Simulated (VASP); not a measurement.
# Bi2Te3 (Tellurobismuthite): molecular dynamics, part 3 of 5

Wanted: temperature and structure of Bi2Te3 (Tellurobismuthite) along a short trajectory. The start is a cell from a database of measured crystal structures.

VASP 6.6.1, plane waves and PAW; the level of theory is named at each step.

So far. Step 2 (Relax the host): An edge changed by 4 % against the database cell. Without a dispersion term, weakly bound directions of a crystal swell by this much or more. Step 3 (Relax the host again, on a new basis): The start already met the threshold, so nothing moved.

### Step 4. Molecular dynamics, ensemble langevin, n steps 750 (continued)

Level of this step: molecular dynamics on a force field learned on the fly from PBE, most frames from the fitted field; plane waves and PAW (Bi, Te) (VASP).

From OUTCAR (step 4):

```text
 Found      1 irreducible k-points:

   k-points           NKPTS =      1   k-points in BZ     NKDIM =      1   number of bands    NBANDS=    108

   dimension x,y,z NGX =   120 NGY =   40 NGZ =  120
   dimension x,y,z NGXF=   240 NGYF=   80 NGZF=  240

   ENCUT  =  220.0 eV  16.17 Ry    4.02 a.u.  38.86 13.20 39.60*2*pi/ulx,y,z

   NELECT =     168.0000    total number of electrons

 E-fermi :   4.8208

 k-point     1 :       0.0000    0.0000    0.0000
  band No.  band energies     occupation
    ...
     81       4.5834      1.96172
     82       4.6629      1.86407
     83       4.6698      1.84883
     84       4.7312      1.63085
     85       4.8574      0.70540
     86       5.2975      0.00074
     87       5.3668      0.00023
     88       5.5155      0.00002
     89       5.7262      0.00000
     90       5.8389      0.00000
    ...

  Total       25.0299267     10.4800982     -0.0495199      2.5946738     -2.5495487     -5.9785631
  in kB       36.8320490     15.4216788     -0.0728695      3.8181156     -3.7517130     -8.7975778
  external PRESSURE =      17.3936195 kB  Pullay stress =       0.0000000 kB

  energy-cutoff  :      220.00
  volume of cell :     1088.79
      direct lattice vectors                 reciprocal lattice vectors
     2.222207731  3.848976695 31.823969770     0.112500734  0.064952329  0.015711428
    -2.222207731  1.282992231 10.607989923    -0.337502201  0.064952329  0.015711428
     0.000000000 -7.697953389 31.823969770     0.000000000 -0.086603105  0.010474285

 POSITION                                       TOTAL-FORCE (eV/Angst)
 -----------------------------------------------------------------------------------
      0.01392     -0.78084     18.94935         0.150552      0.580548     -0.028019
      0.24151     -2.56451     29.05671        -0.250211      0.205260      0.146917
     -0.12239     -5.30248     40.59192         1.072998     -0.335149     -0.408134
      0.15136      2.79346     40.27604        -0.399385     -0.085999     -0.077750
      0.01065     -0.37404     51.96121         0.429645      1.081373     -0.807926
      0.14972     -1.97044     61.11228        -0.138311     -0.112830      0.204526
     -0.02125      0.20397     12.63036         0.064467     -0.023784     -0.043544
      0.21294     -2.04974     23.36423        -0.515306     -0.465374      0.049361
      0.36851     -5.10064     34.75677        -0.368531     -0.115266     -0.310430
      0.10613      1.88021     33.96918        -0.183026      1.568964      0.528074
      0.16485      0.57958     44.82069         0.522636     -0.846590      0.379435
      0.02956     -2.51943     53.96956         0.283199     -0.928609      1.837365
     -0.09966      0.47657     25.22098         0.132309     -0.715941     -0.675214
     -0.12318     -2.25646     35.75270         0.424768      0.346711     -0.296871
      0.95966     -5.14097     46.04606        -0.259099      1.017864     -0.260232
      0.71341      2.68129     46.76834        -0.599571      0.060670     -0.570538
      0.27979      0.24757     56.61572        -0.341892     -0.031012     -0.741768
     -0.24731     -2.72924     66.81622         0.435643      0.099850     -0.106286
      0.23600     -0.02060      6.82799        -0.202207      0.401841      0.415951
      1.58316      0.40144     49.32738         0.943436      0.411380      0.435218
     -1.69316     -4.08734     38.45011         0.153728     -0.249120      0.087841
     -0.27965      2.33791     27.97521         0.333765     -0.130868      0.668470
      0.76681     -0.02246     39.26987        -0.605447     -0.169140     -0.515145
     -0.37190     -2.21899     49.58632         0.273306     -0.385036      0.123833
      0.00772     -7.55656     31.65456        -1.004726     -0.356395      0.905367
     -0.04543     -2.39457     10.63438        -0.160663      0.054527      0.147983
     -1.58686     -3.97333     31.92017         0.365487     -0.060832     -0.561945
      0.17985      2.22579     21.59280         0.487881     -0.205155     -0.813357
      0.11026     -0.34508     31.39991        -0.165058      0.194811     -0.050344
     -0.48512     -2.34650     42.42541        -0.881221     -0.810268      0.356851
 -----------------------------------------------------------------------------------
    total drift:                               -0.000834     -0.003569      0.019686

  FREE ENERGIE OF THE ION-ELECTRON SYSTEM (eV)
  ---------------------------------------------------
  free  energy   TOTEN  =      -101.6186505584 eV

  energy  without entropy=     -101.4036135842  energy(sigma->0) =     -101.51113207

[... 3 further parts left out ...]
```

Rows from the run:

| time (fs) | T (K) | potential (meV/atom) |
| --- | --- | --- |
| 2.0 | 704 | 0.0 |
| 98.0 | 784 | 50.5 |
| 204.0 | 617 | 44.7 |
| 302.0 | 795 | 42.6 |
| 400.0 | 587 | 49.6 |
| 498.0 | 788 | 54.6 |
| 604.0 | 730 | 60.5 |
| 702.0 | 673 | 58.5 |
| 798.0 | 714 | 56.7 |
| 896.0 | 643 | 45.2 |
| 1002.0 | 724 | 115.8 |
| 1100.0 | 708 | 73.3 |
| 1198.0 | 774 | 53.0 |
| 1296.0 | 800 | 73.6 |
| 1402.0 | 642 | 68.3 |
| 1500.0 | 513 | 49.1 |

Mean square displacement at the end: Bi 0.51 Å², Te 0.54 Å².

Positions (Å) at 1500.0 fs:

```xyz
30
Lattice="2.222 3.849 31.824 -2.222 1.283 10.608 0.000 -7.698 31.824" Properties=species:S:1:pos:R:3 pbc="T T T"
Bi   -0.559   -0.332   19.199
Bi   -0.231   -2.476   29.145
Bi    0.004   -4.776   40.911
Bi   -0.426    2.223   40.425
Bi   -0.026   -0.071   51.426
Bi    0.275   -2.304   60.533
Bi   -0.226    0.356   12.211
Bi   -0.103   -2.132   23.654
Bi    0.353   -4.897   34.868
Bi   -0.305    2.307   34.002
Bi    0.231    0.455   45.041
Bi   -0.163   -2.441   54.364
Te   -0.688    0.350   24.998
Te   -0.020   -2.047   35.683
Te    0.865   -5.188   45.916
Te    0.121    3.512   46.292
Te    0.300   -0.471   56.350
Te   -0.214   -2.330   66.655
Te   -0.415    0.231    7.510
Te   -0.821   -2.640   17.322
Te   -1.547   -3.840   38.584
Te   -0.324    1.987   27.993
Te    0.222   -0.059   38.755
Te   -0.407   -2.356   49.349
Te    1.627    3.619   31.835
Te    2.051    1.370   42.648
Te   -1.717   -4.475   31.128
Te    0.367    2.375   21.030
Te   -0.602   -0.477   31.260
Te   -0.759   -2.161   42.722
```

This step gave:

```
electronic cycles                          : 292
electrons                                  : 168
mean temperature over the second half      : 713.0 K
mean potential energy over the second half : -3.452 eV/atom
first principles steps                     : 32
```

From every step, with the plain mean of all displacements taken off; figures from the saved frames alone differ a little. Table of mean square displacement by time:

| time (fs) | Bi (Å²) | Te (Å²) |
| --- | --- | --- |
| 50 | 0.0123 | 0.0319 |
| 100 | 0.0352 | 0.0969 |
| 150 | 0.0706 | 0.125 |
| 200 | 0.0957 | 0.129 |
| 250 | 0.0971 | 0.143 |
| 300 | 0.125 | 0.148 |
| 350 | 0.148 | 0.188 |
| 400 | 0.158 | 0.253 |
| 450 | 0.191 | 0.272 |
| 500 | 0.213 | 0.275 |
| 550 | 0.229 | 0.273 |
| 600 | 0.273 | 0.289 |
| 650 | 0.310 | 0.326 |
| 700 | 0.339 | 0.365 |
| 750 | 0.382 | 0.379 |
| 800 | 0.449 | 0.380 |
| 850 | 0.518 | 0.397 |
| 900 | 0.558 | 0.393 |
| 950 | 0.542 | 0.393 |
| 1000 | 0.518 | 0.400 |
| 1050 | 0.439 | 0.408 |
| 1100 | 0.395 | 0.436 |
| 1150 | 0.381 | 0.433 |
| 1200 | 0.402 | 0.412 |
| 1250 | 0.437 | 0.413 |
| 1300 | 0.462 | 0.434 |
| 1350 | 0.511 | 0.493 |
| 1400 | 0.511 | 0.558 |
| 1450 | 0.494 | 0.570 |

Root mean square errors on the training set, last refits. Fit errors, by row:

| energy (eV/atom) | force (eV/Å) | stress (kbar) |
| --- | --- | --- |
| 6.72e-4 | 0.194 | 8.12 |
| 0.001058 | 0.08656 | 8.587 |
| 0.001126 | 0.102 | 8.183 |
| 0.001918 | 0.09944 | 8.017 |
| 0.003759 | 0.1125 | 7.201 |

No pair distribution is given: the count made for it misses images in a cell this skewed or flat.

Wall times in the study that this comes from, which may hold more runs than are used here (VASP, PBE, Bi2Te3), all on 4 MPI ranks of AMD EPYC 7R43 (Zen 3), shared host:

| run | atoms | k-mesh | cutoff | runs | wall time |
| --- | --- | --- | --- | --- | --- |
| cell relaxation | 5 | 5×5×5 | 350 eV | 2 | 2 to 14 min each |
| dynamics of 750 steps and a learned force field | 30 | 1×1×1 | 220 eV | 1 | 20 min |
| dynamics of 1000 steps and a learned force field | 30 | 1×1×1 | 220 eV | 1 | 76 min |
| dynamics of 30 steps (altered settings) | 30 | 1×1×1 | 220 eV | 1 | 4.7 min |

(Part 3 of 5 ends here.)

[Lines on the potential files, build, host, timing and source positions are cut from VASP's logs without a mark.]

[Logs are printed without paths, hosts, clocks, repeated set-up lines and the standing remarks that a program may print on its own settings, such as how far it seeks lower states.]

[Hosts, paths, dates, database ids (printed as entryN), source tags and the programs' standing remarks are cut or masked in the printed files.]

[Runs that stopped without an error message from VASP are left out.]
